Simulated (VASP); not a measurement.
# LaNi2As2: structure and properties in VASP, part 2 of 3

Aim: relax LaNi2As2 with PBEsol + U, compute its properties on that cell and hold them against experiment. The start is a computed cell from the Materials Project.

VASP 6.6.1, plane waves and PAW; the level of theory is named at each step.

Still holding for the runs below: This run allows spin, but its moments start at zero, where symmetry between the spins tends to hold them, which is where the search above led. Its electron count is odd, so without a moment it is a metal by construction. A U on the itinerant d states of such a compound is hard to justify; it moves the bands at the Fermi level.

So far. Step 8 (Full relaxation (PBEsol + U)): It ends with a largest force of 0.007 eV/Å and a pressure of -0.01 GPa. Step 9 (Second relaxation): It ends with a largest force of 0.002 eV/Å and a pressure of 0.02 GPa. The volume moved by only 0.08 %, so the volume is settled.

**10. Density, ELF and potential (PBEsol + U)**

A single point on the relaxed cell gives a clean self-consistent state, with density, ELF and potential written out.

INCAR reads:

```
SYSTEM = LaNi2As2
PREC = Accurate
ENCUT = 400
EDIFF = 1E-06
NELM = 150
ISMEAR = 1
SIGMA = 0.2
LREAL = .FALSE.
ALGO = Normal
GGA = PS
NBANDS = 29
ISPIN = 2
MAGMOM = 0 -0 -0 0 0
LDAU = .TRUE.
LDAUTYPE = 2
LDAUL = -1 2 -1
LDAUU = 0 4 0
LDAUJ = 0 0 0
LDAUPRINT = 1
LASPH = .TRUE.
LMAXMIX = 6
AMIX = 0.2
BMIX = 1E-04
AMIX_MAG = 0.8
BMIX_MAG = 1E-04
LORBIT = 11
LWAVE = .FALSE.
LCHARG = .TRUE.
ISIF = 2
LELF = .TRUE.
LVHAR = .TRUE.
```

POSCAR reads:

```
LaNi2As2
1.0
   -2.0421749731      2.0421749731      4.8893766889
    2.0421749731     -2.0421749731      4.8893766889
    2.0421749731      2.0421749731     -4.8893766889
La Ni As
1 2 2
Direct
    0.0000000000      0.0000000000      0.0000000000
    0.2500000000      0.7500000000      0.5000000000
    0.7500000000      0.2500000000      0.5000000000
    0.6364133079      0.6364133079      0.0000000000
    0.3635866921      0.3635866921      0.0000000000
```

KPOINTS reads:

```
Automatic mesh
0
Gamma
8 8 8
0 0 0
```

Potentials, in the order of the species: La, Ni and As (PBE family, release 64).

Command:

```
$ mpirun -np 8 vasp_std
```

Run time: 97 s. Hardware: 8 MPI ranks of Intel Xeon Platinum 8259CL at 2.50GHz (Skylake/Cascade Lake), shared host; peak memory 1.5 GiB.

With spin, VASP writes an ELF for each channel.

Numbers from this step:

```
SCF cycles : 19
bands      : 32
pressure   : -0.03691 GPa
```

Valence electrons inside each PAW sphere by angular momentum. Sphere charges, by row:

```csv
atom,s (e),p (e),d (e),f (e),tot (e)
La1,2.027,5.635,0.785,0.153,8.6
Ni2,0.44,0.505,8.719,0,9.663
Ni3,0.44,0.505,8.719,0,9.663
As4,1.204,1.542,0.09,0,2.836
As5,1.204,1.542,0.09,0,2.836
```

Electrostatic potential energy in the ac plane of the conventional cell at fractional y = 0.000, with atoms of La and Ni and As within 0.2 Å of it. With pseudopotentials it is smooth inside the atoms' cores, unlike the true potential.

Values in eV, 24 rows by 14 columns, each cell a mean:
```
-92 -87 -57 -23  -7  -1   1   2   0  -3 -12 -36 -74 -90
-61 -48 -27 -11  -3   0   2   2   1  -1  -6 -17 -36 -56
-15 -12  -7  -3   0   1   1   1   1   0  -1  -5  -9 -14
 -2  -1   0   0   0  -3  -6  -7  -4  -1   0   0  -1  -2
  1   1   1   0  -5 -19 -40 -47 -31 -11  -2   1   1   1
 -2  -1  -1  -2 -13 -46 -85 -91 -70 -27  -6  -1  -1  -2
-25 -18  -7  -4 -11 -37 -73 -81 -58 -22  -7  -5 -12 -22
-39 -44 -30  -9  -5 -10 -20 -24 -15  -7  -5 -17 -39 -42
-12 -37 -40 -13  -2   0  -1  -2  -1  -1  -5 -25 -45 -24
-38 -44 -30  -8  -1   2   2   2   2   1  -3 -17 -40 -41
-27 -19  -8  -2   1   2   2   2   2   2   0  -4 -13 -24
 -4  -3  -1   1   2   2   2   2   2   2   1   0  -2  -4
 -9  -6  -2   0   1   2   2   2   2   2   1  -1  -4  -8
-40 -33 -16  -4   0   2   2   2   2   1  -1  -8 -25 -38
-24 -41 -37 -11  -1   1   1   1   1   0  -4 -22 -44 -32
-19 -40 -38 -12  -3  -3  -6  -7  -4  -2  -5 -24 -44 -29
-42 -38 -20  -7  -7 -19 -40 -47 -31 -12  -6 -11 -29 -41
-11  -7  -3  -4 -13 -46 -85 -91 -70 -27  -7  -3  -5  -9
  0   0   1  -1 -10 -37 -73 -81 -58 -22  -5   0   1   0
  0   1   1   0  -2 -10 -20 -24 -15  -6  -1   1   1   0
 -5  -4  -2  -1   0   0  -1  -1  -1   0   0  -1  -3  -5
-29 -22 -13  -6  -1   1   2   2   2   0  -3  -8 -17 -26
-82 -69 -40 -16  -5   0   2   2   1  -2  -9 -25 -54 -77
-92 -91 -65 -26  -8  -2   1   1   0  -4 -14 -42 -82 -92
```
Columns run along a (4.1 Å; values clipped at the 3rd and 97th percentile), rows up along c (9.8 Å), edges of the conventional cell, whose origin can differ from the input's. Atoms in or near the plane, at fractional coordinates: La at (0.00, 0.00), Ni at (0.50, 0.25), Ni at (0.50, 0.75), As at (0.00, 0.64), As at (0.00, 0.36).

ELF of up spins in the ac plane of the conventional cell at fractional y = 0.000, with atoms of La and Ni and As within 0.2 Å of it. It is the smooth field of the valence electrons, not physical close to the nuclei.

Ten even steps from '_' (0.00) to '@' (0.85), each cell a mean:
```
**%%@@%%==........::**@@@@##
@@@@%%++::..::::....--##@@@@
**++--::..::::--::::..::==**
......::::::::::::::::......
::::::::::..____..::::::::::
++++==::::________..::--==++
######==::________..--++####
**%%%%##==::......--++%%%%##
++##@@@@**--::::--==##@@%%**
##%%@@%%##==------++%%@@%%##
%%%%%%**++--::::::==**##%%%%
##**++==--........::--++**##
####**++--::......::==**####
%%%%%%##**==::::--++##%%%%%%
++##@@@@##==------++%%@@%%**
++##@@%%++--::::::--##@@%%**
##%%%%**--..____..::==##%%##
##**++--::________..::==****
==----::::________..::------
......::::::......::::::....
::::....::::::::::::::..::::
%%%%**--..::::--::..::==##%%
@@@@@@##--....::....==%%@@@@
++%%@@@@==........::##@@@@**
```
Columns run along a (4.1 Å), rows up along c (9.8 Å), edges of the conventional cell, whose origin can differ from the input's. Atoms in or near the plane, at fractional coordinates: La at (0.00, 0.00), Ni at (0.50, 0.25), Ni at (0.50, 0.75), As at (0.00, 0.64), As at (0.00, 0.36).

Valence density in the ac plane of the conventional cell at fractional y = 0.000, with atoms of La and Ni and As within 0.2 Å of it. It is the smooth field of the valence electrons, not physical close to the nuclei.

Ten steps, logarithmic in the rise over the least value, from '_' (0 e/Å³) to '@' (12 e/Å³), each cell a mean:
```
==++++==--::::::::--==++**++
++++++==--::::::::::--==++++
====----::::------::------==
::::::::----====------::::::
::::::----++####**==----::::
--------==##@@@@%%**==------
====----==##@@@@%%++==--====
--==========++**++========--
__--====--------------====::
--====------::::::----====--
====------::::::::::----====
--------::::::::::::::------
--------::::::::::::--------
======----::::::::------====
::--====--------------====::
..--====----====----======::
==========++####**==========
--------==##@@@@%%**==------
--------==##@@@@%%++--------
::::::----==++**++==--::::::
------::--------------::----
++====----::::::::::----==++
++++++==--::::::::::--++++++
--++++++--::::::::--==++++==
```
Columns run along a (4.1 Å), rows up along c (9.8 Å), edges of the conventional cell, whose origin can differ from the input's. Atoms in or near the plane, at fractional coordinates: La at (0.00, 0.00), Ni at (0.50, 0.25), Ni at (0.50, 0.75), As at (0.00, 0.64), As at (0.00, 0.36).

In this run the pressure is -0.04 GPa, small enough to go on; single stress components reach 0.11 GPa.

**11. Band structure (PBEsol + U)**

The mesh alone shows little of the dispersion and can miss band extrema, so KPOINTS_OPT adds a path through the symmetry points after the self-consistent cycle.

Changes to INCAR since step 10:

```diff
@@ -10,3 +10,3 @@
 GGA = PS
-NBANDS = 29
+NBANDS = 38
 ISPIN = 2
@@ -27,5 +27,3 @@
 LWAVE = .FALSE.
-LCHARG = .TRUE.
-ISIF = 2
-LELF = .TRUE.
-LVHAR = .TRUE.
+LCHARG = .FALSE.
+KPAR = 8
```

POSCAR is that of step 10.

KPOINTS is that of step 10.

KPOINTS_OPT reads:

```
Line mode
16
Line-mode
Reciprocal
  0.00000000   0.00000000   0.00000000 GAMMA
  0.50000000  -0.50000000   0.00000000 X

  0.50000000  -0.50000000   0.00000000 X
  0.50000000  -0.50000000   0.08722659 Y

  0.50000000  -0.50000000   0.08722659 Y
  0.29361330  -0.29361330   0.29361330 S

  0.29361330  -0.29361330   0.29361330 S
  0.00000000   0.00000000   0.00000000 GAMMA

  0.00000000   0.00000000   0.00000000 GAMMA
  0.50000000   0.50000000  -0.50000000 Z

  0.50000000   0.50000000  -0.50000000 Z
  0.70638670   0.29361330  -0.29361330 S1

  0.70638670   0.29361330  -0.29361330 S1
  0.50000000   0.00000000   0.00000000 N

  0.50000000   0.00000000   0.00000000 N
  0.75000000  -0.25000000  -0.25000000 P

  0.75000000  -0.25000000  -0.25000000 P
  0.91277341   0.08722659  -0.50000000 Y1

  0.91277341   0.08722659  -0.50000000 Y1
  0.50000000   0.50000000  -0.50000000 Z

  0.50000000  -0.50000000   0.00000000 X
  0.75000000  -0.25000000  -0.25000000 P
```

Command:

```
$ mpirun -np 8 vasp_std
```

The job ended after 3.5 min (8 MPI ranks; peak memory 4.4 GiB).

Spin-orbit coupling is off here; it can split and shift levels that hold much weight on La by tenths of an eV or more.

Numbers from this step:

| Item | Value |
| --- | --- |
| SCF cycles | 18 |
| bands | 38 |
| pressure | -0.03047 GPa |

Both spin channels agree. Electronic bands along the path, in eV, zero at the Fermi level; # counts the bands kept in this run:

```csv
point,#12,#13,#14,#15,#16,#17,#18,#19
Γ,-1.81,-1.46,-0.87,0.50,0.50,1.80,2.55,2.66
0.47 of the way,-1.92,-1.17,-0.96,-0.71,1.94,2.23,2.49,2.56
X,-1.92,-1.21,-1.17,-1.17,0.47,2.25,2.44,2.58
0.53 of the way,-1.74,-1.25,-1.17,-1.15,0.49,2.25,2.43,2.57
Y,-1.50,-1.30,-1.16,-1.11,0.55,2.24,2.40,2.54
0.47 of the way,-1.25,-1.12,-0.79,-0.50,1.03,2.03,2.20,2.34
S,-0.92,-0.81,-0.65,0.85,1.68,1.70,2.01,2.20
0.53 of the way,-1.96,-1.09,-0.77,-0.32,1.24,2.17,2.55,2.58
Γ,-1.81,-1.46,-0.87,0.50,0.50,1.80,2.55,2.66
0.53 of the way,-1.49,-1.46,-0.31,1.07,1.07,1.93,2.25,2.57
Z,-1.42,-0.04,-0.01,0.67,1.92,1.92,2.04,2.14
0.47 of the way,-0.98,0.08,0.27,0.54,1.24,1.68,1.72,2.17
S1,-0.92,-0.81,-0.65,0.85,1.68,1.70,2.01,2.20
0.47 of the way,-1.48,-0.82,-0.27,0.68,1.06,1.97,2.12,2.47
N,-1.82,-0.86,0.24,0.46,0.63,1.95,2.20,2.39
0.47 of the way,-1.72,-0.93,-0.76,-0.70,0.54,2.32,2.39,2.41
P,-1.55,-1.55,-1.16,-1.16,0.15,2.36,2.36,2.58
0.47 of the way,-1.68,-1.35,-1.17,-1.15,0.31,2.29,2.41,2.57
Y1,-1.50,-1.30,-1.16,-1.11,0.55,2.24,2.40,2.54
0.47 of the way,-1.13,-0.50,-0.15,0.01,1.01,1.50,1.71,2.27
Z,-1.42,-0.04,-0.01,0.67,1.92,1.92,2.04,2.14
jump to X,-1.92,-1.21,-1.17,-1.17,0.47,2.25,2.44,2.58
0.47 of the way,-1.82,-1.30,-1.17,-1.16,0.32,2.28,2.42,2.58
P,-1.55,-1.55,-1.16,-1.16,0.15,2.36,2.36,2.58
```

Of the projections kept (La, Ni, As), the largest for each band there, as a share of the weight inside these atoms' spheres; weight between the spheres isn't counted:

```csv
point,#12,#13,#14,#15,#16,#17,#18,#19
Γ,Ni 0.99,Ni 1.00,La 0.78,Ni 0.47,Ni 0.47,La 0.64,La 0.99,La 0.99
X,Ni 0.78,Ni 0.73,Ni 0.95,Ni 0.96,As 0.54,La 0.94,La 0.99,La 0.99
Y,Ni 0.81,Ni 0.77,Ni 0.95,Ni 0.93,As 0.49,La 0.93,La 0.98,La 0.98
S,Ni 0.78,Ni 0.78,Ni 0.73,Ni 0.52,La 0.43,La 0.67,La 0.47,La 0.82
Γ,Ni 0.99,Ni 1.00,La 0.78,Ni 0.47,Ni 0.47,La 0.64,La 0.99,La 0.99
Z,Ni 0.88,Ni 0.39,Ni 0.70,Ni 0.51,Ni 0.55,Ni 0.55,La 0.92,Ni 0.68
```

There is no gap at this level.

**12. Density of states (PBEsol + U)**

A density of states needs more k-points than a total energy, and tetrahedra (ISMEAR = -5) or a smearing that fits the mesh; LORBIT projects the states on the PAW spheres. The mesh is finer than in the run before.

Changes to INCAR since step 11:

```diff
@@ -5,3 +5,3 @@
 NELM = 150
-ISMEAR = 1
+ISMEAR = -5
 SIGMA = 0.2
@@ -29 +29,2 @@
 KPAR = 8
+NEDOS = 2001
```

POSCAR is that of step 11.

KPOINTS reads:

```
Automatic mesh
0
Gamma
11 11 11
0 0 0
```

Command:

```
$ mpirun -np 8 vasp_std
```

Elapsed: 3 min, on 8 MPI ranks; peak memory 5 GiB.

With tetrahedra the forces and stress of a metal are not exact derivatives of the energy.

Numbers from this step:

```yaml
irreducible_k_points: 126
fermi_energy: 9.229 eV
pressure: -0.004532 GPa
dos_at_the_fermi_level_one_point_of_the_energy_grid: 1.911 states/eV/cell
```

The density of states has structure finer than the step of the table below, so its rows give means over 0.5 eV, whole bins alone (the curve runs from -12.0 to 2.56 eV). Peaks (eV: height): total -4.43: 8.22, -2.29: 14.2, -1.11: 9.18, 2.42: 14.4; Ni d -3.25: 4.98, -2.84: 5.61, -2.29: 12.5, -1.11: 6.81; As p -5.88: 0.725, -4.43: 2.12, -3.60: 1.44, -0.83: 0.544; La d -3.25: 0.206, -0.83: 0.537, 0.62: 0.257, 2.28: 0.774.

States under -12.0 eV and over 2.6 eV are left out; both spin channels agree and are summed. Density of states against energy, zero at the Fermi level; means over each step; 7 of 8 lines; values in states/eV/cell:

```csv
energy (eV),total,Ni d,La f,As p,La d,Ni p,Ni s
-11.5,0.766,0.0256,4.3e-4,0.00820,0.00337,0.0207,0.0562
-11.0,2.55,0.129,0.00315,0.0352,0.0189,0.131,0.115
-10.5,0.948,0.0687,0.00238,0.0114,0.00410,0.0560,0.0107
-10.0,0,0,0,0,0,0,0
-9.5,0,0,0,0,0,0,0
-9.0,0,0,0,0,0,0,0
-8.5,0,0,0,0,0,0,0
-8.0,0,0,0,0,0,0,0
-7.5,0,0,0,0,0,0,0
-7.0,0,0,0,0,0,0,0
-6.5,0.178,0.0228,3.0e-4,0.0460,0.00615,9.4e-4,0.0217
-6.0,2.37,0.298,0.00689,0.565,0.0615,0.0428,0.377
-5.5,2.67,0.453,0.00795,0.637,0.0486,0.0874,0.327
-5.0,1.68,0.388,0.00597,0.386,0.0357,0.0641,0.148
-4.5,4.73,1.48,0.0141,1.16,0.109,0.246,0.127
-4.0,5.69,2.52,0.0259,1.20,0.125,0.275,0.0795
-3.5,4.69,2.70,0.0199,0.666,0.0942,0.202,0.00995
-3.0,5.24,3.78,0.0166,0.240,0.0893,0.114,0.0192
-2.5,9.64,8.03,0.0263,0.146,0.134,0.106,0.0376
-2.0,8.30,7.15,0.0274,0.120,0.109,0.105,0.0304
-1.5,2.60,1.77,0.0201,0.123,0.0909,0.0799,0.0272
-1.0,6.51,4.24,0.0399,0.413,0.316,0.184,0.105
-0.5,2.80,1.39,0.0581,0.260,0.223,0.127,0.0369
0.0,1.84,0.744,0.0778,0.217,0.169,0.0994,0.0242
0.5,1.98,0.585,0.125,0.327,0.174,0.0940,0.0325
1.0,2.15,0.539,0.257,0.309,0.216,0.0797,0.0489
1.5,1.64,0.306,0.393,0.187,0.176,0.0503,0.0299
2.0,4.15,0.347,2.10,0.129,0.390,0.0926,0.102
```

The finer mesh and the other smearing move the Fermi level by -0.00 eV from the 8×8×8 run, a small shift, which tests the Fermi level alone. Of the states within 0.3 eV of the Fermi level, the largest shares in the PAW spheres are Ni d 40 %, As p 12 % and La d 9 %. The rest lies in smaller channels or between the spheres.

**13. Vibrations at Γ (PBEsol + U)**

Zone-centre modes test whether the atoms sit at a minimum within this cell. IBRION = 6 takes the force constants from differences of forces between displaced cells, so the forces must be tight.

Changes to INCAR since step 12:

```diff
@@ -3,5 +3,5 @@
 ENCUT = 400
-EDIFF = 1E-06
+EDIFF = 1E-08
 NELM = 150
-ISMEAR = -5
+ISMEAR = 1
 SIGMA = 0.2
@@ -10,3 +10,3 @@
 GGA = PS
-NBANDS = 38
+NBANDS = 29
 ISPIN = 2
@@ -29,2 +29,6 @@
 KPAR = 8
-NEDOS = 2001
+IBRION = 6
+NFREE = 2
+POTIM = 0.015
+ISIF = 2
+NSW = 1
```

POSCAR is that of step 12.

KPOINTS reads:

```
Automatic mesh
0
Gamma
10 10 10
0 0 0
```

Command:

```
$ mpirun -np 8 vasp_std
```

Run time: 27 min. Hardware: 8 MPI ranks; peak memory 10 GiB; 3.5 h of CPU time.

The last energy, forces, stress and levels in OUTCAR belong to the last displaced cell, not to the cell of POSCAR.

This step gave:

* bands: 29
* irreducible k-points: 102
* pressure of the cell: 0.04996 GPa
* largest force of the cell: 0.02513 eV/Å

The modes at Γ (shares of kinetic energy by element, %):

```csv
mode,frequency (cm⁻¹),symmetry,La %,Ni %,As %
1,-0.3,acoustic,34,29,37
2,-0.2,acoustic,34,29,37
3,-0.2,acoustic,34,29,37
4,40.6,Eg,0,59,41
5,40.6,Eg,0,59,41
6,133.3,Eu,65,24,11
7,133.3,Eu,65,24,11
8,134.5,A2u,63,5,31
9,140.2,Bg,0,100,0
10,195.7,A2u,3,66,32
11,202.2,A1g,0,0,100
12,233.3,Eu,1,47,52
13,233.3,Eu,1,47,52
14,246.2,Eg,0,41,59
15,246.2,Eg,0,41,59
```

Displacements in mode 5 (40.6 cm⁻¹), the largest set to 1:
```
La1  0.00  0.00  0.00
Ni2  0.24  1.00  0.00
Ni3 -0.24 -1.00  0.00
As4 -0.18  0.74  0.00
As5  0.18 -0.74  0.00
```

Displacements in mode 7 (133.3 cm⁻¹), the largest set to 1:
```
La1 -0.08  1.00  0.00
Ni2  0.05 -0.66  0.00
Ni3  0.05 -0.66  0.00
As4  0.03 -0.40  0.00
As5  0.03 -0.40  0.00
```

The three acoustic modes lie within 0.3 cm⁻¹ of zero, and no other lies below -15 cm⁻¹; the softest, at 41 cm⁻¹, is too soft for its sign to be sure. By the characters of their eigenvectors the optical modes sort into (cm⁻¹) Raman active: Eg 41, Bg 140, A1g 202, Eg 246; infrared active: Eu 133, A2u 135, A2u 196, Eu 233. B labels carry no number here, since it depends on the setting of the axes. With a centre of inversion no mode is active in both.

**14. Volume scan with PBEsol + U, volume scale 0.94**

An equation of state needs energies on both sides of the minimum, all on one mesh and cutoff.

Changes to INCAR since step 13:

```diff
@@ -3,3 +3,3 @@
 ENCUT = 400
-EDIFF = 1E-08
+EDIFF = 1E-06
 NELM = 150
@@ -29,6 +29,2 @@
 KPAR = 8
-IBRION = 6
-NFREE = 2
-POTIM = 0.015
 ISIF = 2
-NSW = 1
```

Changes to POSCAR since step 13:

```diff
@@ -2,5 +2,5 @@
 1.0
-   -2.0421749731      2.0421749731      4.8893766889
-    2.0421749731     -2.0421749731      4.8893766889
-    2.0421749731      2.0421749731     -4.8893766889
+   -2.0004862352      2.0004862352      4.7895654847
+    2.0004862352     -2.0004862352      4.7895654847
+    2.0004862352      2.0004862352     -4.7895654847
 La Ni As
```

KPOINTS reads:

```
Automatic mesh
0
Gamma
8 8 8
0 0 0
```

Command:

```
$ mpirun -np 8 vasp_std
```

It took 63 s on 8 MPI ranks; peak memory 3.2 GiB.

The scan keeps the cell's shape and the fractional positions fixed.

Numbers from this step:

```
SCF cycles              : 19
irreducible k-points    : 59
free energy (TOTEN)     : -27.42 eV
energy at zero smearing : -27.42 eV
Fermi energy            : 10.01 eV
pressure                : 9.623 GPa
```

Force by atom:

```csv
atom,x (eV/Å),y (eV/Å),z (eV/Å),size
La1,0.000,0.000,0.000,0.000
Ni2,0.000,0.000,0.000,0.000
Ni3,0.000,0.000,0.000,0.000
As4,0.000,0.000,-0.356,0.356
As5,0.000,0.000,0.356,0.356
```

The pressure here is 9.62 GPa.

**15. Volume scan with PBEsol + U, volume scale 0.96**

INCAR is that of step 14.

Changes to POSCAR since step 14:

```diff
@@ -2,5 +2,5 @@
 1.0
-   -2.0004862352      2.0004862352      4.7895654847
-    2.0004862352     -2.0004862352      4.7895654847
-    2.0004862352      2.0004862352     -4.7895654847
+   -2.0145746306      2.0145746306      4.8232959304
+    2.0145746306     -2.0145746306      4.8232959304
+    2.0145746306      2.0145746306     -4.8232959304
 La Ni As
```

KPOINTS is that of step 14.

Command:

```
$ mpirun -np 8 vasp_std
```

The job ended after 86 s (8 MPI ranks; peak memory 3.3 GiB).

Numbers from this step:

- free energy (TOTEN): -27.51 eV
- energy at zero smearing: -27.51 eV
- Fermi energy: 9.740 eV
- pressure: 6.034 GPa

Force by atom:

```csv
atom,x (eV/Å),y (eV/Å),z (eV/Å),size
La1,0.000,0.000,0.000,0.000
Ni2,0.000,0.000,0.000,0.000
Ni3,0.000,0.000,0.000,0.000
As4,0.000,0.000,-0.227,0.227
As5,0.000,0.000,0.227,0.227
```

The pressure falls from 9.62 to 6.03 GPa.

The run ends at a pressure of 6.03 GPa, with forces up to 0.23 eV/Å.

**16. Volume scan with PBEsol + U, volume scale 0.98**

INCAR is that of step 15.

Changes to POSCAR since step 15:

```diff
@@ -2,5 +2,5 @@
 1.0
-   -2.0145746306      2.0145746306      4.8232959304
-    2.0145746306     -2.0145746306      4.8232959304
-    2.0145746306      2.0145746306     -4.8232959304
+   -2.0284686878      2.0284686878      4.8565610915
+    2.0284686878     -2.0284686878      4.8565610915
+    2.0284686878      2.0284686878     -4.8565610915
 La Ni As
```

KPOINTS is that of step 15.

Command:

```
$ mpirun -np 8 vasp_std
```

Elapsed: 89 s, on 8 MPI ranks; peak memory 3.3 GiB.

The pressure falls from 6.03 to 2.85 GPa.

The run ends at a pressure of 2.85 GPa, with forces up to 0.11 eV/Å.

**17. Volume scan with PBEsol + U, volume scale 1**

INCAR is that of step 16.

Changes to POSCAR since step 16:

```diff
@@ -2,5 +2,5 @@
 1.0
-   -2.0284686878      2.0284686878      4.8565610915
-    2.0284686878     -2.0284686878      4.8565610915
-    2.0284686878      2.0284686878     -4.8565610915
+   -2.0421749731      2.0421749731      4.8893766889
+    2.0421749731     -2.0421749731      4.8893766889
+    2.0421749731      2.0421749731     -4.8893766889
 La Ni As
```

KPOINTS is that of step 16.

Command:

```
$ mpirun -np 8 vasp_std
```

Wall time 91 s (8 MPI ranks); peak memory 3.3 GiB.

The pressure falls from 2.85 to 0.01 GPa.

The run ends at a pressure of 0.01 GPa, with forces up to 0.0017 eV/Å.

(Continued in part 3 of 3.)

[Lines on the potential files, build, host, timing and source positions are cut from VASP's logs without a mark.]

[Logs are printed without paths, hosts, clocks, repeated set-up lines and the standing remarks that a program may print on its own settings, such as how far it seeks lower states.]

[Hosts, paths, dates, database ids (printed as entryN), source tags and the programs' standing remarks are cut or masked in the printed files.]

[A measured line is paired with the nearest computed mode of its activity, which favours agreement.]

[In band tables of VASP the shares of atoms and orbitals are scaled to a sum of 1 inside the atoms' spheres.]
